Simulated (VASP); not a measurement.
# YS (Fm-3m) in VASP: single point with PBEsol

Aim: the single point of YS with PBEsol.

Everything below comes from runs of VASP 6.6.1. Logs are shortened: lines on timing, memory, paths and dates and some standing lists are left out, and cuts for length are marked.

## 1. The cell of the first run

Symmetry: Fm-3m, No. 225, cubic system. The conventional cell has a = 5.487 Å, b = 5.487 Å, c = 5.487 Å, α = 90.00°, β = 90.00°, γ = 90.00°. Within 3.6 Å of Y (site symmetry m-3m) lie 6 S at 2.74 Å. S (site symmetry m-3m) has 6 Y at 2.74 Å within 3.6 Å.

## 2. Single point, PBEsol

INCAR reads:

```
SYSTEM = YS
PREC     = Accurate       ! precision mode
ENCUT    = 500            ! plane-wave cutoff, eV
EDIFF    = 1E-6           ! SCF threshold, eV
ISMEAR   = 0              ! smearing method
SIGMA    = 0.05           ! smearing width, eV
LREAL    = .FALSE.        ! projectors in reciprocal space
LASPH    = .TRUE.         ! aspherical terms in the spheres
NELM     = 120            ! most SCF steps
ALGO     = Normal         ! electronic algorithm
ISIF     = 2              ! what is computed and relaxed
LWAVE    = .FALSE.        ! write WAVECAR
LCHARG   = .FALSE.        ! write CHGCAR
GGA      = PS             ! functional
NBANDS   = 16             ! bands
GGA_COMPAT= .FALSE.
```

KPOINTS reads:

```
regular mesh
0
G
  10 10 10
  0 0 0
```

POSCAR reads:

```
YS
1.0
    0.0000000000      2.7436500000      2.7436500000
    2.7436500000      0.0000000000      2.7436500000
    2.7436500000      2.7436500000      0.0000000000
Y S
1 1
Direct
    0.5000000000      0.5000000000      0.5000000000
    0.0000000000      0.0000000000      0.0000000000
```

Potentials or basis: VASP PAW PBE potentials, release 64 (Y_sv, S).

Run with:

```bash
$ cat potpaw_PBE.64/Y_sv/POTCAR potpaw_PBE.64/S/POTCAR > POTCAR
$ mpirun -np 1 vasp_std > vasp.out
```

OUTCAR:

```text
SYSTEM = YS
   PREC = Accurate
   ENCUT = 500
   EDIFF = 1E-6
   ISMEAR = 0
   LREAL = .FALSE.
   LASPH = .TRUE.
   NELM = 120
   ISIF = 2
   GGA = PS

 ion  position               nearest neighbor table
   1  0.500  0.500  0.500-   2 2.74   2 2.74   2 2.74   2 2.74   2 2.74   2 2.74
   2  0.000  0.000  0.000-   1 2.74   1 2.74   1 2.74   1 2.74   1 2.74   1 2.74

  LATTYP: Found a face centered cubic cell.
 ALAT       =     5.4873000000

  Lattice vectors:

 A1 = (   0.0000000000,   2.7436500000,   2.7436500000)
 A2 = (   2.7436500000,   0.0000000000,   2.7436500000)
 A3 = (   2.7436500000,   2.7436500000,   0.0000000000)

Analysis of symmetry for initial positions (statically):
=====================================================================
 Subroutine PRICEL returns:
 Original cell was already a primitive cell.

 Routine SETGRP: Setting up the symmetry group for a
 face centered cubic supercell.

 Subroutine GETGRP returns: Found 48 space group operations
 (whereof 48 operations were pure point group operations)
 out of a pool of 48 trial point group operations.

The static configuration has the point symmetry O_h .

Analysis of symmetry for dynamics (positions and initial velocities):
=====================================================================
 Subroutine PRICEL returns:
 Original cell was already a primitive cell.

 Routine SETGRP: Setting up the symmetry group for a
 face centered cubic supercell.

 Subroutine GETGRP returns: Found 48 space group operations
 (whereof 48 operations were pure point group operations)
 out of a pool of 48 trial point group operations.

The dynamic configuration has the point symmetry O_h .

 Subroutine INISYM returns: Found 48 space group operations
 (whereof 48 operations are pure point group operations),
 and found     1 'primitive' translations

----------------------------------------------------------------------------------------

                                     Primitive cell

  volume of cell :      41.3063

  direct lattice vectors                    reciprocal lattice vectors
     0.000000000  2.743650000  2.743650000    -0.182238988  0.182238988  0.182238988
     2.743650000  0.000000000  2.743650000     0.182238988 -0.182238988  0.182238988
     2.743650000  2.743650000  0.000000000     0.182238988  0.182238988 -0.182238988

  length of vectors
     3.880107040  3.880107040  3.880107040     0.315647187  0.315647187  0.315647187

  position of ions in fractional coordinates (direct lattice)
     0.500000000  0.500000000  0.500000000
     0.000000000  0.000000000  0.000000000

  ion indices of the primitive-cell ions
   primitive index   ion index
                 1           1
                 2           2

----------------------------------------------------------------------------------------

 KPOINTS: regular mesh

Automatic generation of k-mesh.
 Grid dimensions read from file:
 generate k-points for:   10   10   10

 Generating k-lattice:

  Cartesian coordinates                     Fractional coordinates (reciprocal lattice)
    -0.018223899  0.018223899  0.018223899     0.100000000  0.000000000  0.000000000
     0.018223899 -0.018223899  0.018223899     0.000000000  0.100000000  0.000000000
     0.018223899  0.018223899 -0.018223899     0.000000000  0.000000000  0.100000000

  Length of vectors
     0.031564719  0.031564719  0.031564719

  Shift w.r.t. Gamma in fractional coordinates (k-lattice)
     0.000000000  0.000000000  0.000000000

 Subroutine IBZKPT returns following result:
 ===========================================

 Found     47 irreducible k-points:

 Following reciprocal coordinates:
            Coordinates               Weight
  0.000000  0.000000  0.000000      1.000000
  0.100000  0.000000  0.000000      8.000000
  0.200000  0.000000  0.000000      8.000000
  0.300000  0.000000  0.000000      8.000000
  0.400000  0.000000  0.000000      8.000000
  0.500000  0.000000  0.000000      4.000000
[... 16 lines left out ...]
  0.300000  0.300000  0.000000      6.000000
  0.400000  0.300000  0.000000     24.000000
 [... further k-points ...]
   k-points           NKPTS =     47   k-points in BZ     NKDIM =     47   number of bands    NBANDS=     16
   number of dos      NEDOS =    301   number of ions     NIONS =      2
   total plane-waves  NPLWV =  21952
   dimension x,y,z NGX =    28 NGY =   28 NGZ =   28
   dimension x,y,z NGXF=    56 NGYF=   56 NGZF=   56
   ions per type =               1   1
   NGX,Y,Z   is equivalent  to a cutoff of  12.00, 12.00, 12.00 a.u.
   NGXF,Y,Z  is equivalent  to a cutoff of  23.99, 23.99, 23.99 a.u.
 SYSTEM =  YS
   PREC   = accura    normal or accurate (medium, high low for compatibility)
   ISTART =      0    job   : 0-new  1-cont  2-samecut
   ICHARG =      2    charge: 1-file 2-atom 10-const
   ISPIN  =      1    spin polarized calculation?
   LNONCOLLINEAR =      F non collinear calculations
   LSORBIT =      F    spin-orbit coupling
   LASPH  =      T    aspherical Exc in radial PAW
   ENCUT  =  500.0 eV  36.75 Ry    6.06 a.u.   7.07  7.07  7.07*2*pi/ulx,y,z
   NELM   =    120;   NELMIN=  2; NELMDL= -5     # of ELM steps
   EDIFF  = 0.1E-05   stopping-criterion for ELM
   LREAL  =      F    real-space projection
   EDIFFG = 0.1E-04   stopping-criterion for IOM
   NSW    =      0    number of steps for IOM
   IBRION =     -1    ionic relax: 0-MD 1-quasi-New 2-CG
   NFREE  =      0    steps in history (QN), initial steepest desc. (CG)
   ISIF   =      2    stress and relaxation
   ISYM   =      2    0-nonsym 1-usesym 2-fastsym
   POTIM  = 0.5000    time-step for ionic-motion
   TEBEG  =    0.0;   TEEND  =   0.0 temperature during run
   PSTRESS=    0.0 pullay stress
   NELECT =      17.0000    total number of electrons
   NUPDOWN=      -1.0000    fix difference up-down
   EMIN   =  10.00;   EMAX   =-10.00  energy-range for DOS
   EFERMI =   0.00;   METHOD = LEGACY
   ISMEAR =     0;   SIGMA  =   0.05  broadening in eV -4-tet -1-fermi 0-gaus
   EFERMI_NEDOS =   21; number of points for ismear=-14 and -15
   IALGO  =     38    algorithm
   IMIX   =      4    mixing-type and parameters
     AMIX     =   0.40;   BMIX     =  1.00
     AMIX_MAG =   1.60;   BMIX_MAG =  1.00
  volume/ion in A,a.u.               =      20.65       139.37
  Fermi-wavevector in a.u.,A,eV,Ry     =   1.217734  2.301184 20.175754  1.482876
  Thomas-Fermi vector in A             =   2.353044
   LORBIT       =      0    0 simple, 1 ext, 2 COOP (PROOUT), +10 PAW based schemes
   GGA     = PS    functional components
   LHFCALC =     F    Hartree Fock is set to
   AEXX    =    0.0000 exact exchange contribution
   IVDW    =     0    specifies the selected vdW correction
   LEPSILON=     F    determine dielectric tensor
   LRPA    =     F    only Hartree local field effects (RPA)
 non-spin polarized calculation
 Gauss-broadening in eV      SIGMA  =   0.05
  energy-cutoff  :      500.00
  volume of cell :       41.31
 maximum number of plane-waves:      1067
   NGX = 15   NGY = 15   NGZ = 15

 number of electron      16.9999999 magnetization

 Free energy of the ion-electron system (eV)
  ---------------------------------------------------
  ext. energy  EPLUGINS =         0.00000000
  ---------------------------------------------------
  free energy    TOTEN  =       -15.46673912 eV

  energy without entropy =      -15.46511190  energy(sigma->0) =      -15.46592551

 E-fermi :   6.7625     XC(G=0): -10.6847

 val. band max:        6.7514282720   @ k =  -0.1000   0.1000   0.0000
 cond. band min:       6.7972016499   @ k =  -0.4000   0.4000   0.2000
 fundamental gap:      0.0457733779
 Fermi energy:         6.7624545862

 k-point     1 :       0.0000    0.0000    0.0000
  band No.  band energies     occupation
      1     -36.5156      2.00000
      2     -16.4742      2.00000
      3     -16.4742      2.00000
      4     -16.4742      2.00000
      5      -8.3576      2.00000
      6       3.3463      2.00000
[... 8 lines left out ...]
     15      13.4994      0.00000
     16      19.3647      0.00000

 k-point     2 :       0.1000    0.0000    0.0000
  band No.  band energies     occupation
      1     -36.5127      2.00000
      2     -16.5203      2.00000
      3     -16.4774      2.00000
      4     -16.4774      2.00000
      5      -8.2420      2.00000
      6       2.7823      2.00000
[... 8 lines left out ...]
     15      13.9668      0.00000
     16      18.4098      0.00000

 k-point     3 :       0.2000    0.0000    0.0000
  band No.  band energies     occupation
      1     -36.5053      2.00000
      2     -16.6375      2.00000
      3     -16.4857      2.00000
      4     -16.4857      2.00000
      5      -7.9318      2.00000
      6       1.6830      2.00000
[... 8 lines left out ...]
     15      14.9157      0.00000
     16      17.1279      0.00000

 k-point     4 :       0.3000    0.0000    0.0000
  band No.  band energies     occupation
      1     -36.4960      2.00000
      2     -16.7756      2.00000
      3     -16.4960      2.00000
      4     -16.4960      2.00000
      5      -7.5269      2.00000
      6       0.6281      2.00000
[... 8 lines left out ...]
     15      14.7607      0.00000
     16      15.5444      0.00000

 k-point     5 :       0.4000    0.0000    0.0000
  band No.  band energies     occupation
      1     -36.4885      2.00000
      2     -16.8825      2.00000
      3     -16.5043      2.00000
      4     -16.5043      2.00000
      5      -7.1729      2.00000
      6      -0.1236      2.00000
[... 8 lines left out ...]
     15      13.9211      0.00000
     16      13.9211      0.00000

 k-point     6 :       0.5000    0.0000    0.0000
  band No.  band energies     occupation
      1     -36.4856      2.00000
      2     -16.9223      2.00000
      3     -16.5074      2.00000
      4     -16.5074      2.00000
      5      -7.0290      2.00000
      6      -0.3997      2.00000
[... 8 lines left out ...]
     15      13.1213      0.00000
     16      13.1213      0.00000
[... 267 lines left out ...]
 k-point    21 :      -0.3000    0.2000    0.0000
  band No.  band energies     occupation
      1     -36.4858      2.00000
      2     -16.8099      2.00000
      3     -16.6025      2.00000
      4     -16.5079      2.00000
      5      -7.2930      2.00000
      6       0.2337      2.00000
[... 8 lines left out ...]
     15      14.5277      0.00000
     16      14.7547      0.00000

 k-point    22 :      -0.2000    0.2000    0.0000
  band No.  band energies     occupation
      1     -36.4928      2.00000
      2     -16.7499      2.00000
      3     -16.5711      2.00000
      4     -16.4910      2.00000
      5      -7.5029      2.00000
      6       0.5905      2.00000
[... 8 lines left out ...]
     15      14.7262      0.00000
     16      15.1700      0.00000

 k-point    23 :       0.3000    0.3000    0.0000
  band No.  band energies     occupation
      1     -36.4897      2.00000
      2     -16.7188      2.00000
      3     -16.5578      2.00000
      4     -16.5578      2.00000
      5      -7.6869      2.00000
      6       0.7290      2.00000
[... 8 lines left out ...]
     15      13.9754      0.00000
     16      15.5954      0.00000

 k-point    24 :       0.4000    0.3000    0.0000
  band No.  band energies     occupation
      1     -36.4839      2.00000
      2     -16.7628      2.00000
      3     -16.5829      2.00000
      4     -16.5709      2.00000
      5      -7.6087      2.00000
      6       0.7607      2.00000
[... 8 lines left out ...]
     15      13.9130      0.00000
     16      15.4186      0.00000

 [... further k-points ...]

------------------------ aborting loop because EDIFF is reached ----------------------------------------

  FORCE on cell =-STRESS in cart. coord.  units (eV):
  Direction    XX          YY          ZZ          XY          YZ          ZX
  --------------------------------------------------------------------------------------
  -------------------------------------------------------------------------------------
  Total       -0.4003437     -0.4003437     -0.4003437     -0.0000000     -0.0000000      0.0000000
  in kB      -15.5284266    -15.5284266    -15.5284266     -0.0000000     -0.0000000      0.0000000
  external PRESSURE =     -15.5284266 kB  Pullay stress =       0.0000000 kB

 VOLUME and BASIS-vectors are now :
 -----------------------------------------------------------------------------
  energy-cutoff  :      500.00
  volume of cell :       41.31
      direct lattice vectors                 reciprocal lattice vectors
     0.000000000  2.743650000  2.743650000    -0.182238988  0.182238988  0.182238988
     2.743650000  0.000000000  2.743650000     0.182238988 -0.182238988  0.182238988
     2.743650000  2.743650000  0.000000000     0.182238988  0.182238988 -0.182238988

 POSITION                                       TOTAL-FORCE (eV/Angst)
 -----------------------------------------------------------------------------------
      2.74365      2.74365      2.74365        -0.000000      0.000000     -0.000000
      0.00000      0.00000      0.00000         0.000000      0.000000      0.000000
 -----------------------------------------------------------------------------------
    total drift:                                0.000000      0.000000      0.000000

  FREE ENERGIE OF THE ION-ELECTRON SYSTEM (eV)
  ---------------------------------------------------
  free  energy   TOTEN  =       -15.4667391241 eV

  energy  without entropy=      -15.4651118954  energy(sigma->0) =      -15.46592551
```

Run time: 28 s. Hardware: 1 thread of Intel Xeon 8481C, shared host; peak memory 0.19 GiB.

Results:

| Property | Result |
| --- | --- |
| Free energy | -15.4667 eV |
| Pressure | -1.6 GPa |
| Band gap on the k mesh | zero (an odd number of electrons rules out a gap without spin polarisation) |

Caveat: the PAW data sets were made with another functional, which shifts forces and pressure a little; an odd number of electrons without spin polarisation forces a metal; a magnetic or distorted state may lie lower.

The gap in the log of VASP goes by the Fermi energy; the results here count the filled bands.